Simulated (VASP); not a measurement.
**ScGa3: cell size against the level of theory**

Which functional gives the lattice of ScGa3 as experiment finds it, and is a dearer one worth its cost? The levels: PBEsol, LDA, PBE, r2SCAN and PBEsol + D3(BJ). The start is a cell from a database of measured crystal structures.

Program: VASP 6.6.1. Level of theory: PBEsol; plane waves and PAW (Sc_sv, Ga_d), in the first sound run; inputs show where later runs differ. Results are calculated unless marked as measured.

The experiments to compare with:

“Type-I superconductivity in ScGa3 and LuGa3 single crystals” (2012, arxiv:1205.6836) reports for ScGa3, cubic AuCu3-type, by powder X-ray diffraction (crushed flux-grown crystals, traces of Ga flux): lattice constant a (cubic lattice parameter a) 4.0919 Å [traces of residual Ga flux in the powder pattern; measurement temperature not stated].

## 1. Set-up

Before any relaxation, the start is as follows. It takes space group Pm-3m (No. 221, cubic). Conventional cell: a = 4.095 Å, b = 4.095 Å, c = 4.095 Å, α = 90.00°, β = 90.00°, γ = 90.00°. Sc has 12 Ga at 2.90 Å nearest. Ga has 4 Sc at 2.90 Å and 8 Ga at 2.90 Å nearest. Farther neighbours are not listed.

## 2. Relaxation with PBEsol

The start need not lie at this functional's minimum. ISIF = 3 frees volume, shape and positions, and EDIFFG sets the threshold on forces and stress at which the search stops. PBEsol restores the gradient expansion of exchange and is tuned for the cells of solids.

INCAR

```
SYSTEM = ScGa3
PREC = Accurate
ENCUT = 520
EDIFF = 1E-06
NELM = 100
ISMEAR = -1
SIGMA = 0.05
LREAL = .FALSE.
ALGO = Normal
GGA = PS
NBANDS = 31
LASPH = .TRUE.
LORBIT = 11
LWAVE = .FALSE.
LCHARG = .FALSE.
KPAR = 2
IBRION = 2
NSW = 60
ISIF = 3
EDIFFG = -0.01
```

POSCAR

```
ScGa3
1.0
    4.0950000000      0.0000000000      0.0000000000
    0.0000000000      4.0950000000      0.0000000000
    0.0000000000      0.0000000000      4.0950000000
Sc Ga
1 3
Direct
    0.0000000000      0.0000000000      0.0000000000
    0.0000000000      0.5000000000      0.5000000000
    0.5000000000      0.0000000000      0.5000000000
    0.5000000000      0.5000000000      0.0000000000
```

KPOINTS

```
Automatic mesh
0
Gamma
6 6 6
0 0 0
```

Potentials, in the order of the species: Sc_sv and Ga_d (PBE family, release 64).

On the command line:

```bash
$ mpirun -np 2 vasp_std
```

What it wrote:

```text
[banner, memory and clock lines left out]
running    2 mpi-ranks, on    1 nodes
 distrk:  each k-point on    1 cores,    2 groups
 distr:  one band on    1 cores,    1 groups

 POSCAR found type information on POSCAR ScGa
 POSCAR found :  2 types and       4 ions
|                                                                             |
|               ----> ADVICE to this user running VASP <----                  |
|                                                                             |
|     You enforced a specific xc type in the INCAR file but a different       |
|     [... a line on the potential file left out ...]
|     I HOPE YOU KNOW WHAT YOU ARE DOING!                                     |
|                                                                             |

 LDA part: xc-table for (Slater+PW92), standard interpolation
 POSCAR, INCAR and KPOINTS ok, starting setup
 FFT: planning ... GRIDC
 FFT: planning ... GRID_SOFT
 FFT: planning ... GRID
 WAVECAR not read
 entering main loop
       N       E                     dE             d eps       ncg     rms          rms(c)
DAV:   1     0.422180804176E+03    0.42218E+03   -0.23493E+04  1240   0.285E+03
DAV:   2     0.277216621785E+02   -0.39446E+03   -0.38633E+03  1240   0.634E+02
DAV:   3    -0.185263364998E+02   -0.46248E+02   -0.45375E+02  1473   0.184E+02
DAV:   4    -0.200635443080E+02   -0.15372E+01   -0.15105E+01  1575   0.347E+01
DAV:   5    -0.201069196455E+02   -0.43375E-01   -0.43321E-01  1542   0.638E+00    0.842E+00
DAV:   6    -0.189840188289E+02    0.11229E+01   -0.39836E+00  1664   0.163E+01    0.268E+00
DAV:   7    -0.189100929459E+02    0.73926E-01   -0.17498E-01  1489   0.408E+00    0.151E+00
DAV:   8    -0.188841324631E+02    0.25960E-01   -0.55672E-02  1652   0.175E+00    0.206E-01
DAV:   9    -0.188835271855E+02    0.60528E-03   -0.78711E-03  1413   0.104E+00    0.633E-02
DAV:  10    -0.188835006890E+02    0.26496E-04   -0.63380E-04  1724   0.278E-01    0.356E-02
DAV:  11    -0.188834866483E+02    0.14041E-04   -0.17031E-04  1562   0.154E-01    0.621E-03
DAV:  12    -0.188834876598E+02   -0.10116E-05   -0.15603E-05  1648   0.377E-02    0.143E-03
DAV:  13    -0.188834877343E+02   -0.74456E-07   -0.11559E-06  1016   0.988E-03
   1 F= -.18883488E+02 E0= -.18880467E+02  d E =-.188835E+02
 curvature:   0.00 expect dE= 0.000E+00 dE for cont linesearch  0.000E+00
 trial: gam= 0.00000 g(F)=  0.000E+00 g(S)=  0.367E-01 ort = 0.000E+00 (trialstep = 0.100E+01)
 search vector abs. value=  0.367E-01
 bond charge predicted
       N       E                     dE             d eps       ncg     rms          rms(c)
DAV:   1    -0.196022025314E+02   -0.71871E+00   -0.11750E+01  1240   0.430E+01    0.544E+00
DAV:   2    -0.190304285827E+02    0.57177E+00   -0.14139E+00  1240   0.167E+01    0.213E+00
DAV:   3    -0.189152410100E+02    0.11519E+00   -0.16850E-01  1478   0.493E+00    0.686E-01
DAV:   4    -0.188990821626E+02    0.16159E-01   -0.34796E-02  1657   0.186E+00    0.144E-01
DAV:   5    -0.188982376913E+02    0.84447E-03   -0.37222E-03  1701   0.551E-01    0.672E-02
DAV:   6    -0.188982428361E+02   -0.51448E-05   -0.63595E-04  1853   0.169E-01    0.254E-02
DAV:   7    -0.188982119606E+02    0.30875E-04   -0.14866E-04  1739   0.116E-01    0.411E-03
DAV:   8    -0.188982121001E+02   -0.13944E-06   -0.52679E-06  1184   0.214E-02
   2 F= -.18898212E+02 E0= -.18894952E+02  d E =-.147244E-01
 trial-energy change:   -0.014724  1 .order   -0.013612   -0.036659    0.009434
 step:   0.8170(harm=  0.7953)  dis= 0.00000  next Energy=   -18.899069 (dE=-0.156E-01)
 bond charge predicted
       N       E                     dE             d eps       ncg     rms          rms(c)
DAV:   1    -0.189224547762E+02   -0.24243E-01   -0.40588E-01  1240   0.832E+00    0.983E-01
DAV:   2    -0.189036366570E+02    0.18818E-01   -0.43440E-02  1240   0.280E+00    0.394E-01
DAV:   3    -0.188996101654E+02    0.40265E-02   -0.62406E-03  1491   0.983E-01    0.115E-01
DAV:   4    -0.188990543617E+02    0.55580E-03   -0.10339E-03  1607   0.336E-01    0.189E-02
DAV:   5    -0.188990367090E+02    0.17653E-04   -0.77351E-05  1671   0.857E-02    0.143E-02
DAV:   6    -0.188990360775E+02    0.63146E-06   -0.29373E-05  1570   0.331E-02    0.817E-03
DAV:   7    -0.188990339480E+02    0.21295E-05   -0.12115E-05  1572   0.276E-02    0.125E-03
DAV:   8    -0.188990339440E+02    0.39336E-08   -0.29298E-07   690   0.626E-03
   3 F= -.18899034E+02 E0= -.18895871E+02  d E =-.155462E-01
 curvature:  -0.39 expect dE=-0.124E-05 dE for cont linesearch -0.124E-05
 trial: gam=-0.00919 g(F)=  0.865E-65 g(S)=  0.315E-05 ort = 0.340E-03 (trialstep = 0.963E+00)
 search vector abs. value=  0.371E-09
 reached required accuracy - stopping structural energy minimisation
```

Wall time 23 s (2 MPI ranks of Intel Xeon 6975P-C (Granite Rapids), shared host); peak memory 0.36 GiB.

Lines that name or quote the potential files are left out of all logs, and their timing lines are given in words.

OUTCAR, selected parts (step 2):

```text
ion  position               nearest neighbor table
   1  0.000  0.000  0.000-   2 2.90   3 2.90   4 2.90   2 2.90   3 2.90   2 2.90   4 2.90   2 2.90
                             3 2.90   4 2.90   3 2.90   4 2.90
   2  0.000  0.500  0.500-   1 2.90   3 2.90   4 2.90   1 2.90   4 2.90   1 2.90   3 2.90   1 2.90
                             3 2.90   4 2.90   4 2.90   3 2.90
   3  0.500  0.000  0.500-   1 2.90   2 2.90   4 2.90   1 2.90   4 2.90   2 2.90   4 2.90   4 2.90
                             1 2.90   2 2.90   1 2.90   2 2.90
   4  0.500  0.500  0.000-   1 2.90   2 2.90   3 2.90   2 2.90   3 2.90   1 2.90   3 2.90   3 2.90
                             1 2.90   2 2.90   2 2.90   1 2.90

  LATTYP: Found a simple cubic cell.
 ALAT       =     4.0950000000

 Subroutine GETGRP returns: Found 48 space group operations
 (whereof 48 operations were pure point group operations)

The static configuration has the point symmetry O_h .

 Found     20 irreducible k-points:

   k-points           NKPTS =     20   k-points in BZ     NKDIM =     20   number of bands    NBANDS=     31

   dimension x,y,z NGX =    30 NGY =   30 NGZ =   30
   dimension x,y,z NGXF=    60 NGYF=   60 NGZF=   60

   ENCUT  =  520.0 eV  38.22 Ry    6.18 a.u.   7.61  7.61  7.61*2*pi/ulx,y,z

   NELECT =      50.0000    total number of electrons

 k-points in reciprocal lattice and weights: Automatic mesh
   0.00000000  0.00000000  0.00000000       0.005
   0.16666667  0.00000000  0.00000000       0.028
   0.33333333  0.00000000  0.00000000       0.028
   0.50000000  0.00000000  0.00000000       0.014
   0.16666667  0.16666667  0.00000000       0.056
   0.33333333  0.16666667  0.00000000       0.111
   0.50000000  0.16666667  0.00000000       0.056
   0.33333333  0.33333333  0.00000000       0.056
   0.50000000  0.33333333  0.00000000       0.056
[...]
0.50000000  0.50000000  0.33333333       0.028
   0.50000000  0.50000000  0.50000000       0.005

 average (electrostatic) potential at core
       1 -43.8949       2 -63.5722       3 -63.5722       4 -63.5722

 E-fermi :   6.5841

 k-point     1 :       0.0000    0.0000    0.0000
  band No.  band energies     occupation
    ...
     21       3.4006      2.00000
     22       3.4006      2.00000
     23       4.5597      2.00000
     24       4.5597      2.00000
     25       4.5597      2.00000
     26       8.3567      0.00000
     27       8.3567      0.00000
     28       8.3567      0.00000
     29       9.6558      0.00000
     30      10.2606      0.00000
    ...

 k-point     2 :       0.1667    0.0000    0.0000
  band No.  band energies     occupation
    ...
     21       1.7320      2.00000
     22       3.6180      2.00000
     23       4.6404      2.00000
     24       4.6404      2.00000
     25       5.8191      2.00000
     26       8.1632      0.00000
     27       8.1632      0.00000
     28       8.3832      0.00000
     29       8.7957      0.00000
     30      10.0701      0.00000
    ...

 k-point     3 :       0.3333    0.0000    0.0000
  band No.  band energies     occupation
    ...
     20      -3.5437      2.00000
     21      -0.3072      2.00000
     22       4.2761      2.00000
     23       4.7861      2.00000
     24       4.7861      2.00000
     25       6.9294      0.00200
     26       7.2298      0.00000
     27       8.0188      0.00000
     28       8.0188      0.00000
     29       8.4377      0.00000
    ...

  Total       -0.0093330     -0.0093330     -0.0093330      0.0000000     -0.0000000      0.0000000
  in kB       -0.2243663     -0.2243663     -0.2243663      0.0000000     -0.0000000      0.0000000
  external PRESSURE =      -0.2243663 kB  Pullay stress =       0.0000000 kB

  energy-cutoff  :      520.00
  volume of cell :       66.65
      direct lattice vectors                 reciprocal lattice vectors
     4.054386125  0.000000000  0.000000000     0.246646464  0.000000000  0.000000000
    -0.000000000  4.054386125 -0.000000000    -0.000000000  0.246646464  0.000000000
    -0.000000000 -0.000000000  4.054386125    -0.000000000  0.000000000  0.246646464

 POSITION                                       TOTAL-FORCE (eV/Angst)
 -----------------------------------------------------------------------------------
      0.00000      0.00000      0.00000         0.000000      0.000000      0.000000
     -0.00000      2.02719      2.02719        -0.000000     -0.000000      0.000000
      2.02719     -0.00000      2.02719         0.000000     -0.000000      0.000000
      2.02719      2.02719      0.00000         0.000000      0.000000      0.000000
 -----------------------------------------------------------------------------------
    total drift:                                0.000000      0.000000     -0.000000

  FREE ENERGIE OF THE ION-ELECTRON SYSTEM (eV)
  ---------------------------------------------------
  free  energy   TOTEN  =       -18.8990339440 eV

  energy  without entropy=      -18.8927086676  energy(sigma->0) =      -18.89587131

 reached required accuracy - stopping structural energy minimisation

 total charge
# of ion       s       p       d       tot
------------------------------------------
    1        2.181   6.134   1.250   9.566
    2        0.945   0.756   9.965  11.667
    3        0.945   0.756   9.965  11.667
    4        0.945   0.756   9.965  11.667
--------------------------------------------------
tot          5.018   8.403  31.146  44.567

[... 3 further parts left out ...]
```

CONTCAR:

```
ScGa3
   1.00000000000000
     4.0543861254840730    0.0000000000000000    0.0000000000000000
    -0.0000000000000000    4.0543861254840730   -0.0000000000000000
    -0.0000000000000000   -0.0000000000000000    4.0543861254840730
  Sc              Ga
     1     3
Direct
     0.0000000000000000    0.0000000000000000    0.0000000000000000
     0.0000000000000000    0.5000000000000000    0.5000000000000000
     0.5000000000000000    0.0000000000000000    0.5000000000000000
     0.5000000000000000    0.5000000000000000    0.0000000000000000
```

The k-mesh is coarse for a metal. The PAW data sets were made with PBE, which is usual practice but a small mismatch for other functionals. The run keeps the 48 symmetry operations of its start, so it cannot find a distortion of lower symmetry.

Step by step:

```
step  energy less that of the first step (eV)  largest force (eV/Å)  pressure (GPa)  volume (Å³)
   1                                   0.0000                0.0000           -2.35        68.67
   2                                  -0.0147                0.0000            0.63        66.20
   3                                  -0.0155                0.0000           -0.02        66.65
```

```
conventional cell, symmetrised  before  after  change
                         a (Å)   4.095  4.054  -1.0 %
                         b (Å)   4.095  4.054  -1.0 %
                         c (Å)   4.095  4.054  -1.0 %
              volume (Å³/atom)   17.17  16.66  -2.9 %
```

Final coordinates:

```xyz
4
Lattice="4.0544 0.0000 0.0000 0.0000 4.0544 0.0000 0.0000 0.0000 4.0544" Properties=species:S:1:pos:R:3 pbc="T T T"
Sc    0.0000    0.0000    0.0000
Ga    0.0000    2.0272    2.0272
Ga    2.0272    0.0000    2.0272
Ga    2.0272    2.0272    0.0000
```

This step gave:

- electrons: 50
- bands: 31
- irreducible k-points: 20
- symmetry operations: 48
- free energy (TOTEN): -18.90 eV
- energy at zero smearing: -18.90 eV
- Fermi energy: 6.584 eV
- pressure: -0.02244 GPa
- metallic: yes
- SCF cycles over all ionic steps: 29

It ends with forces that vanish by symmetry and a pressure of -0.02 GPa. The volume lies -2.9 % from that of the database's start, which holds the thermal and zero-point expansion of its experiment. The conventional cell has a = 4.054 Å.

(Continued in part 2 of 3.)

[Lines on the potential files, build, host, timing and source positions are cut from VASP's logs without a mark.]

[Logs are printed without paths, hosts, clocks, repeated set-up lines and the standing remarks that a program may print on its own settings, such as how far it seeks lower states.]

[Hosts, paths, dates, database ids (printed as entryN), source tags and the programs' standing remarks are cut or masked in the printed files.]

[A measured line is paired with the nearest computed mode of its activity, which favours agreement.]

[In band tables of VASP the shares of atoms and orbitals are scaled to a sum of 1 inside the atoms' spheres.]
